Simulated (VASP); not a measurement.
# MnNi3 (Pm-3m) in VASP: single point with PBEsol

Aim: the single point of MnNi3 with PBEsol.

Program: VASP 6.6.1. These are calculated values, not measurements. Logs are shortened: lines on timing, memory, paths and dates and some standing lists are left out, and cuts for length are marked.

## (1) The cell of the first run

It takes space group Pm-3m (No. 221, cubic). Conventional cell: a = 3.449 Å, b = 3.449 Å, c = 3.449 Å, α = 90.00°, β = 90.00°, γ = 90.00°. Mn (site symmetry m-3m) has 12 Ni at 2.44 Å within 3.2 Å. Ni (site symmetry 4/mmm) has 4 Mn at 2.44 Å and 8 Ni at 2.44 Å within 3.2 Å.

## (2) Single point, PBEsol, collinear spin, ferromagnetic start

The input, INCAR:

```
  PREC = Accurate
  ENCUT = 520
  EDIFF = 1E-6
  ISMEAR = -1
  SIGMA = 0.1
  LREAL = F
  LASPH = T
  NELM = 150
  ALGO = Normal
  ISIF = 2
  LWAVE = F
  LCHARG = F
  ISPIN = 2
  MAGMOM = 3.2 0.5 0.5 0.5
  LORBIT = 11
  LMAXMIX = 4
  GGA = PS
  NBANDS = 34
```

The input, KPOINTS:

```
Automatic mesh
0
Gamma
  12 12 12
```

The input, POSCAR:

```
MnNi3
1.0
    3.4492800000      0.0000000000      0.0000000000
    0.0000000000      3.4492800000      0.0000000000
    0.0000000000      0.0000000000      3.4492800000
Mn Ni
1 3
Direct
    0.0000000000      0.0000000000      0.0000000000
    0.0000000000      0.5000000000      0.5000000000
    0.5000000000      0.0000000000      0.5000000000
    0.5000000000      0.5000000000      0.0000000000
```

Potentials or basis: VASP PAW PBE potentials, release 64 (Mn_pv, Ni).

On the command line:

```console
$ cat potpaw_PBE.64/Mn_pv/POTCAR potpaw_PBE.64/Ni/POTCAR > POTCAR
$ mpirun -np 1 vasp_std > vasp.out
```

OUTCAR:

```text
PREC = Accurate
   ENCUT = 520
   EDIFF = 1E-6
   ISMEAR = -1
   LREAL = F
   LASPH = T
   NELM = 150
   ISIF = 2
   ISPIN = 2
   LORBIT = 11
   GGA = PS

 ion  position               nearest neighbor table
   1  0.000  0.000  0.000-   2 2.44   3 2.44   4 2.44   2 2.44   3 2.44   2 2.44   4 2.44   2 2.44
                             3 2.44   4 2.44   3 2.44   4 2.44
   2  0.000  0.500  0.500-   1 2.44   3 2.44   4 2.44   1 2.44   4 2.44   1 2.44   3 2.44   1 2.44
                             3 2.44   4 2.44   4 2.44   3 2.44
   3  0.500  0.000  0.500-   1 2.44   2 2.44   4 2.44   1 2.44   4 2.44   2 2.44   4 2.44   4 2.44
                             1 2.44   2 2.44   1 2.44   2 2.44
   4  0.500  0.500  0.000-   1 2.44   2 2.44   3 2.44   2 2.44   3 2.44   1 2.44   3 2.44   3 2.44
                             1 2.44   2 2.44   2 2.44   1 2.44

  LATTYP: Found a simple cubic cell.
 ALAT       =     3.4492800000

  Lattice vectors:

 A1 = (   3.4492800000,   0.0000000000,   0.0000000000)
 A2 = (   0.0000000000,   3.4492800000,   0.0000000000)
 A3 = (   0.0000000000,   0.0000000000,   3.4492800000)

Analysis of symmetry for initial positions (statically):
=====================================================================
 Subroutine PRICEL returns:
 Original cell was already a primitive cell.

 Routine SETGRP: Setting up the symmetry group for a
 simple cubic supercell.

 Subroutine GETGRP returns: Found 48 space group operations
 (whereof 48 operations were pure point group operations)
 out of a pool of 48 trial point group operations.

The static configuration has the point symmetry O_h .

Analysis of symmetry for dynamics (positions and initial velocities):
=====================================================================
 Subroutine PRICEL returns:
 Original cell was already a primitive cell.

 Routine SETGRP: Setting up the symmetry group for a
 simple cubic supercell.

 Subroutine GETGRP returns: Found 48 space group operations
 (whereof 48 operations were pure point group operations)
 out of a pool of 48 trial point group operations.

The dynamic configuration has the point symmetry O_h .

Analysis of structural, dynamic, and magnetic symmetry:
=====================================================================
 Subroutine PRICEL returns:
 Original cell was already a primitive cell.

 Routine SETGRP: Setting up the symmetry group for a
 simple cubic supercell.

 Subroutine GETGRP returns: Found 48 space group operations
 (whereof 48 operations were pure point group operations)
 out of a pool of 48 trial point group operations.

The overall configuration has the point symmetry O_h .

 Subroutine INISYM returns: Found 48 space group operations
 (whereof 48 operations are pure point group operations),
 and found     1 'primitive' translations

----------------------------------------------------------------------------------------

                                     Primitive cell

  volume of cell :      41.0379

  direct lattice vectors                    reciprocal lattice vectors
     3.449280000  0.000000000  0.000000000     0.289915577  0.000000000  0.000000000
     0.000000000  3.449280000  0.000000000     0.000000000  0.289915577  0.000000000
     0.000000000  0.000000000  3.449280000     0.000000000  0.000000000  0.289915577

  length of vectors
     3.449280000  3.449280000  3.449280000     0.289915577  0.289915577  0.289915577

  position of ions in fractional coordinates (direct lattice)
     0.000000000  0.000000000  0.000000000
     0.000000000  0.500000000  0.500000000
     0.500000000  0.000000000  0.500000000
     0.500000000  0.500000000  0.000000000

  ion indices of the primitive-cell ions
   primitive index   ion index
                 1           1
                 2           2
                 3           3
                 4           4

----------------------------------------------------------------------------------------

 KPOINTS: Automatic mesh

Automatic generation of k-mesh.
 Grid dimensions read from file:
 generate k-points for:   12   12   12

 Generating k-lattice:

  Cartesian coordinates                     Fractional coordinates (reciprocal lattice)
     0.024159631  0.000000000  0.000000000     0.083333333  0.000000000  0.000000000
     0.000000000  0.024159631  0.000000000     0.000000000  0.083333333  0.000000000
     0.000000000  0.000000000  0.024159631     0.000000000  0.000000000  0.083333333

  Length of vectors
     0.024159631  0.024159631  0.024159631

  Shift w.r.t. Gamma in fractional coordinates (k-lattice)
     0.000000000  0.000000000  0.000000000

 Subroutine IBZKPT returns following result:
 ===========================================

 Found     84 irreducible k-points:

 Following reciprocal coordinates:
            Coordinates               Weight
  0.000000  0.000000  0.000000      1.000000
  0.083333  0.000000  0.000000      6.000000
  0.166667  0.000000  0.000000      6.000000
  0.250000  0.000000  0.000000      6.000000
  0.333333  0.000000  0.000000      6.000000
  0.416667  0.000000  0.000000      6.000000
[... 16 lines left out ...]
  0.333333  0.333333  0.000000     12.000000
  0.416667  0.333333  0.000000     24.000000
 [... further k-points ...]
   k-points           NKPTS =     84   k-points in BZ     NKDIM =     84   number of bands    NBANDS=     34
   number of dos      NEDOS =    301   number of ions     NIONS =      4
   total plane-waves  NPLWV =  21952
   dimension x,y,z NGX =    28 NGY =   28 NGZ =   28
   dimension x,y,z NGXF=    56 NGYF=   56 NGZF=   56
   ions per type =               1   3
   NGX,Y,Z   is equivalent  to a cutoff of  13.50, 13.50, 13.50 a.u.
   NGXF,Y,Z  is equivalent  to a cutoff of  26.99, 26.99, 26.99 a.u.
 SYSTEM =  unknown system
   PREC   = accura    normal or accurate (medium, high low for compatibility)
   ISTART =      0    job   : 0-new  1-cont  2-samecut
   ICHARG =      2    charge: 1-file 2-atom 10-const
   ISPIN  =      2    spin polarized calculation?
   LNONCOLLINEAR =      F non collinear calculations
   LSORBIT =      F    spin-orbit coupling
   LASPH  =      T    aspherical Exc in radial PAW
   ENCUT  =  520.0 eV  38.22 Ry    6.18 a.u.   6.41  6.41  6.41*2*pi/ulx,y,z
   NELM   =    150;   NELMIN=  2; NELMDL= -5     # of ELM steps
   EDIFF  = 0.1E-05   stopping-criterion for ELM
   LREAL  =      F    real-space projection
   EDIFFG = 0.1E-04   stopping-criterion for IOM
   NSW    =      0    number of steps for IOM
   IBRION =     -1    ionic relax: 0-MD 1-quasi-New 2-CG
   NFREE  =      0    steps in history (QN), initial steepest desc. (CG)
   ISIF   =      2    stress and relaxation
   ISYM   =      2    0-nonsym 1-usesym 2-fastsym
   POTIM  = 0.5000    time-step for ionic-motion
   TEBEG  =    0.0;   TEEND  =   0.0 temperature during run
   PSTRESS=    0.0 pullay stress
   NELECT =      43.0000    total number of electrons
   NUPDOWN=      -1.0000    fix difference up-down
   EMIN   =  10.00;   EMAX   =-10.00  energy-range for DOS
   EFERMI =   0.00;   METHOD = LEGACY
   ISMEAR =    -1;   SIGMA  =   0.10  broadening in eV -4-tet -1-fermi 0-gaus
   EFERMI_NEDOS =   21; number of points for ismear=-14 and -15
   IALGO  =     38    algorithm
   IMIX   =      4    mixing-type and parameters
     AMIX     =   0.40;   BMIX     =  1.00
     AMIX_MAG =   1.60;   BMIX_MAG =  1.00
  volume/ion in A,a.u.               =      10.26        69.23
  Fermi-wavevector in a.u.,A,eV,Ry     =   1.662784  3.142206 37.618082  2.764851
  Thomas-Fermi vector in A             =   2.749615
   LORBIT       =     11    0 simple, 1 ext, 2 COOP (PROOUT), +10 PAW based schemes
   GGA     = PS    functional components
   LHFCALC =     F    Hartree Fock is set to
   AEXX    =    0.0000 exact exchange contribution
   IVDW    =     0    specifies the selected vdW correction
   LEPSILON=     F    determine dielectric tensor
   LRPA    =     F    only Hartree local field effects (RPA)
 spin polarized calculation
  energy-cutoff  :      520.00
  volume of cell :       41.04
 maximum number of plane-waves:      1141
 NGX is ok and might be reduce to    28
   NGX = 13   NGY = 13   NGZ = 13

 number of electron      42.9999964 magnetization       4.1418475

 Free energy of the ion-electron system (eV)
  ---------------------------------------------------
  ext. energy  EPLUGINS =         0.00000000
  ---------------------------------------------------
  free energy    TOTEN  =       -28.45618234 eV

  energy without entropy =      -28.30607806  energy(sigma->0) =      -28.38113020

 E-fermi :  10.3738     XC(G=0): -13.9427

 val. band max:       10.3736050283   @ k =   0.0833   0.0833   0.0000
 cond. band min:      10.3774178298   @ k =   0.0833   0.0833   0.0000
 fundamental gap:      0.0038128015
 Fermi energy:        10.3738099464

 spin component 1

 k-point     1 :       0.0000    0.0000    0.0000
  band No.  band energies     occupation
      1     -38.7995      1.00000
      2     -38.7995      1.00000
      3     -38.7995      1.00000
      4       0.9464      1.00000
      5       4.9241      1.00000
      6       4.9241      1.00000
[... 853 lines left out ...]
     32      24.1880      0.00000
     33      25.2391      0.00000

 [... further k-points ...]

 spin component 2

 k-point     1 :       0.0000    0.0000    0.0000
  band No.  band energies     occupation
      1     -35.7290      1.00000
      2     -35.7290      1.00000
      3     -35.7290      1.00000
      4       1.0994      1.00000
      5       5.7343      1.00000
      6       5.7343      1.00000
[... 853 lines left out ...]
     32      24.6191      0.00000
     33      25.6670      0.00000

 [... further k-points ...]

 [bands above 33 left out]

------------------------ aborting loop because EDIFF is reached ----------------------------------------

  FORCE on cell =-STRESS in cart. coord.  units (eV):
  Direction    XX          YY          ZZ          XY          YZ          ZX
  --------------------------------------------------------------------------------------
  -------------------------------------------------------------------------------------
  Total        2.7742939      2.7742939      2.7742939      0.0000000      0.0000000     -0.0000000
  in kB      108.3122804    108.3122804    108.3122804      0.0000000      0.0000000     -0.0000000
  external PRESSURE =     108.3122804 kB  Pullay stress =       0.0000000 kB

 VOLUME and BASIS-vectors are now :
 -----------------------------------------------------------------------------
  energy-cutoff  :      520.00
  volume of cell :       41.04
      direct lattice vectors                 reciprocal lattice vectors
     3.449280000  0.000000000  0.000000000     0.289915577  0.000000000  0.000000000
     0.000000000  3.449280000  0.000000000     0.000000000  0.289915577  0.000000000
     0.000000000  0.000000000  3.449280000     0.000000000  0.000000000  0.289915577

 POSITION                                       TOTAL-FORCE (eV/Angst)
 -----------------------------------------------------------------------------------
      0.00000      0.00000      0.00000         0.000000      0.000000      0.000000
      0.00000      1.72464      1.72464         0.000000      0.000000      0.000000
      1.72464      0.00000      1.72464         0.000000      0.000000      0.000000
      1.72464      1.72464      0.00000         0.000000      0.000000      0.000000
 -----------------------------------------------------------------------------------
    total drift:                                0.000000      0.000000      0.000000

  FREE ENERGIE OF THE ION-ELECTRON SYSTEM (eV)
  ---------------------------------------------------
  free  energy   TOTEN  =       -28.4561823426 eV

  energy  without entropy=      -28.3060780646  energy(sigma->0) =      -28.38113020

 total charge

# of ion       s       p       d       tot
------------------------------------------
    1        0.398   6.358   5.081  11.836
    2        0.552   0.603   8.369   9.524
    3        0.552   0.603   8.369   9.524
    4        0.552   0.603   8.369   9.524
--------------------------------------------------
tot          2.054   8.166  30.187  40.407

 magnetization (x)

# of ion       s       p       d       tot
------------------------------------------
    1        0.012   0.020   2.863   2.895
    2       -0.017  -0.028   0.444   0.399
    3       -0.017  -0.028   0.444   0.399
    4       -0.017  -0.028   0.444   0.399
--------------------------------------------------
tot         -0.039  -0.064   4.195   4.092
```

Run time: 2.2 min. Hardware: 1 thread of AMD EPYC 9R45 (Zen 5), shared host; peak memory 0.26 GiB.

What came out:

```yaml
Free_energy: -28.4562 eV
Pressure: 10.8 GPa
Net_moment: 4.14 μB per cell
Site_moments: Mn +2.90; Ni +0.40 μB
Valence_electrons_inside_the_program's_atomic_spheres: Mn 11.84; Ni 9.52
```

Levels at points of the mesh, in eV from the Fermi level:
Spin up:
| k point | band 22 | band 23 | band 24 | band 25 | band 26 | band 27 |
| --- | --- | --- | --- | --- | --- | --- |
| (0.00, 0.00, 0.00) | 0.30 | 0.30 | 0.30 | 2.55 | 2.55 | 2.55 |
| (0.50, 0.00, 0.00) | -0.81 | -0.63 | -0.32 | 0.29 | 8.38 | 8.38 |
| (0.50, 0.50, 0.00) | -1.02 | -1.02 | 1.17 | 1.17 | 1.80 | 1.91 |
| (0.50, 0.50, 0.50) | -0.36 | -0.10 | -0.10 | -0.06 | -0.06 | -0.06 |
Spin down:
```csv
k point,band 15,band 16,band 17,band 18,band 19,band 20,band 21,band 22,band 23,band 24
"(0.00, 0.00, 0.00)",-0.57,0.03,0.32,0.32,0.32,1.80,1.80,2.31,2.31,2.31
"(0.50, 0.00, 0.00)",-1.28,-1.09,-1.09,-0.93,-0.41,0.32,0.55,0.55,1.30,1.52
"(0.50, 0.50, 0.00)",-1.62,-1.32,-1.32,-1.32,-0.97,-0.74,0.94,0.94,1.41,1.68
"(0.50, 0.50, 0.50)",-1.49,-0.52,-0.15,-0.15,-0.15,0.09,0.09,0.09,1.48,1.48
```

Caveat: the PAW data sets were made with another functional, which shifts forces and pressure a little.
